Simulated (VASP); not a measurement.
# CrCoPt2 (R3m) in VASP: a series of runs, part 2 of 2

VASP 6.6.1. The steps go on from the part before.

## 3. Single point, PBE+U

INCAR reads:

```
SYSTEM = CrCoPt2
ALGO     = Fast           ! electronic algorithm
EDIFF    = 1E-6           ! SCF threshold, eV
ENCUT    = 520            ! plane-wave cutoff, eV
GGA      = PE             ! functional
ISIF     = 2              ! what is computed and relaxed
ISMEAR   = 0              ! smearing method
LASPH    = .TRUE.         ! aspherical terms in the spheres
LCHARG   = .FALSE.        ! write CHGCAR
LDAU     = .TRUE.         ! DFT+U
LDAUJ    = 0 0 0        
LDAUL    = -1 -1 2        ! shell
LDAUPRINT= 1            
LDAUTYPE = 2            
LDAUU    = 0 0 9.3        ! U, eV
LMAXMIX  = 4              ! l up to which the mixer works
LREAL    = .FALSE.        ! projectors in reciprocal space
LWAVE    = .FALSE.        ! write WAVECAR
NBANDS   = 28             ! bands
NELM     = 150            ! most SCF steps
PREC     = Accurate       ! precision mode
SIGMA    = 0.1            ! smearing width, eV
```

KPOINTS reads:

```
k-points
0
G
  6 6 6
  0 0 0
```

POSCAR reads:

```
CrCoPt2
1.0
    1.3500330628      0.7794419522      8.7005764434
   -1.3500330628      0.7794419522      8.7005764434
    0.0000000000     -1.5588839045      8.7005764434
Cr Co Pt
1 1 2
Direct
    0.2545830000      0.2545830000      0.2545830000
    0.9942880000      0.9942880000      0.9942880000
    0.5067090000      0.5067090000      0.5067090000
    0.7444200000      0.7444200000      0.7444200000
```

Potentials or basis: VASP PAW PBE potentials, release 64 (Cr_pv, Co, Pt).

On the command line:

```bash
> cat potpaw_PBE.64/Cr_pv/POTCAR potpaw_PBE.64/Co/POTCAR potpaw_PBE.64/Pt/POTCAR > POTCAR
> mpirun -np 1 vasp_std > vasp.out
```

OUTCAR:

```text
SYSTEM = CrCoPt2
   EDIFF = 1E-6
   ENCUT = 520
   GGA = PE
   ISIF = 2
   ISMEAR = 0
   LASPH = .TRUE.
   LREAL = .FALSE.
   NELM = 150
   PREC = Accurate

 ion  position               nearest neighbor table
   1  0.255  0.255  0.255-   2 2.46   2 2.46   2 2.46   3 2.63   3 2.63   3 2.63
   2  0.994  0.994  0.994-   1 2.46   1 2.46   1 2.46   4 2.68   4 2.68   4 2.68
   3  0.507  0.507  0.507-   1 2.63   1 2.63   1 2.63   4 2.94   4 2.94   4 2.94
   4  0.744  0.744  0.744-   2 2.68   2 2.68   2 2.68   3 2.94   3 2.94   3 2.94

  LATTYP: Found a trigonal (rhomboedric) cell.
 ALAT       =     8.8391260583
[... 1016 lines left out ...]
  -------------------------------------------------------------------------------------
  Total       -7.7296639     -7.7296639     -6.9609178      0.0000000      0.0000000      0.0000000
  in kB     -225.4466212   -225.4466212   -203.0250504      0.0000000      0.0000000      0.0000000
  external PRESSURE =    -217.9727643 kB  Pullay stress =       0.0000000 kB

 VOLUME and BASIS-vectors are now :
 -----------------------------------------------------------------------------
  energy-cutoff  :      520.00
  volume of cell :       54.93
      direct lattice vectors                 reciprocal lattice vectors
     1.350033063  0.779441952  8.700576443     0.370361300  0.213828196  0.038311638
    -1.350033063  0.779441952  8.700576443    -0.370361300  0.213828196  0.038311638
     0.000000000 -1.558883905  8.700576443     0.000000000 -0.427656392  0.038311638

 POSITION                                       TOTAL-FORCE (eV/Angst)
 -----------------------------------------------------------------------------------
      0.00000     -0.00000      6.64506         0.000000      0.000000     -0.197815
      0.00000     -0.00000     25.95264         0.000000      0.000000     -0.176237
      0.00000     -0.00000     13.22598         0.000000     -0.000000      0.311767
      0.00000     -0.00000     19.43065         0.000000     -0.000000      0.062284
 -----------------------------------------------------------------------------------
    total drift:                                0.000000      0.000000      0.000556

  FREE ENERGIE OF THE ION-ELECTRON SYSTEM (eV)
  ---------------------------------------------------
  free  energy   TOTEN  =       -17.7020350867 eV

  energy  without entropy=      -17.6902515002  energy(sigma->0) =      -17.69614329
```

OSZICAR:

```text
N       E                     dE             d eps       ncg     rms          rms(c)
DAV:   1     0.387643078638E+03    0.38764E+03   -0.20790E+04  1816   0.165E+03
DAV:   2     0.526282119413E+01   -0.38238E+03   -0.35976E+03  1888   0.411E+02
DAV:   3    -0.210323385245E+02   -0.26295E+02   -0.24458E+02  1976   0.120E+02
[... 18 lines left out ...]
RMM:  22    -0.177020266862E+02    0.49208E-05   -0.10599E-04  2325   0.689E-02    0.578E-02
RMM:  23    -0.177020359012E+02   -0.92150E-05   -0.92482E-05  2138   0.666E-02    0.269E-02
RMM:  24    -0.177020332335E+02    0.26677E-05   -0.30668E-05  2342   0.331E-02    0.242E-02
RMM:  25    -0.177020349035E+02   -0.16700E-05   -0.14629E-05  2275   0.211E-02    0.863E-03
RMM:  26    -0.177020350867E+02   -0.18325E-06   -0.56185E-06  1762   0.131E-02
   1 F= -.17702035E+02 E0= -.17696143E+02  d E =-.117836E-01
```

stdout:

```text
POSCAR found type information on POSCAR CrCoPt
 POSCAR found :  3 types and       4 ions
 scaLAPACK will be used
 LDA part: xc-table for (Slater+PW92), standard interpolation
 POSCAR, INCAR and KPOINTS ok, starting setup
 FFT: planning ... GRIDC
 FFT: planning ... GRID_SOFT
 FFT: planning ... GRID
 WAVECAR not read
 entering main loop
```

Wall time 12 min (1 thread of Intel Xeon 6975P-C (Granite Rapids), shared host); peak memory 0.77 GiB.

What came out:

* Free energy: -17.7020 eV
* Pressure: -21.8 GPa
* Largest force: 0.312 eV/Å
* Band gap on the k mesh: zero (an odd number of electrons rules out a gap without spin polarisation)

Forces in eV/Å, atoms in the order of the input:
```
Cr   0.000  0.000 -0.198
Co   0.000  0.000 -0.176
Pt   0.000  0.000  0.312
Pt   0.000  0.000  0.062
```

Levels at points of the mesh, in eV from the Fermi level:
| k point | band 19 | band 20 | band 21 | band 22 | band 23 | band 24 | band 25 | band 26 |
| --- | --- | --- | --- | --- | --- | --- | --- | --- |
| (0.00, 0.00, 0.00) | -1.15 | -0.91 | -0.91 | -0.73 | 0.07 | 0.07 | 1.17 | 1.17 |
| (0.50, 0.00, 0.00) | 0.15 | 0.24 | 0.36 | 0.99 | 1.71 | 2.29 | 3.15 | 4.21 |
| (0.50, 0.50, 0.00) | 0.23 | 0.42 | 0.89 | 1.08 | 1.32 | 1.72 | 3.43 | 4.07 |
| (0.50, 0.50, 0.50) | -1.15 | -0.80 | -0.80 | -0.59 | 0.05 | 0.05 | 0.06 | 1.14 |

Eigenvalues of the final occupation matrices:
```csv
site,spin,trace,eigenvalues
site 3 d,1,4.64,0.83 0.94 0.94 0.97 0.97
site 3 d,2,4.64,0.83 0.94 0.94 0.97 0.97
site 4 d,1,4.64,0.89 0.89 0.93 0.97 0.97
site 4 d,2,4.64,0.89 0.89 0.93 0.97 0.97
```

Caveat: the k points lie up to 0.45 Å⁻¹ apart, too coarse for converged energies and pressures of a metal; spin-orbit coupling is left out, which moves the levels of the heavy elements; the run has no spin polarisation; U without spin polarisation on a metal has little footing; the U is typed as a test and isn't derived for this compound.
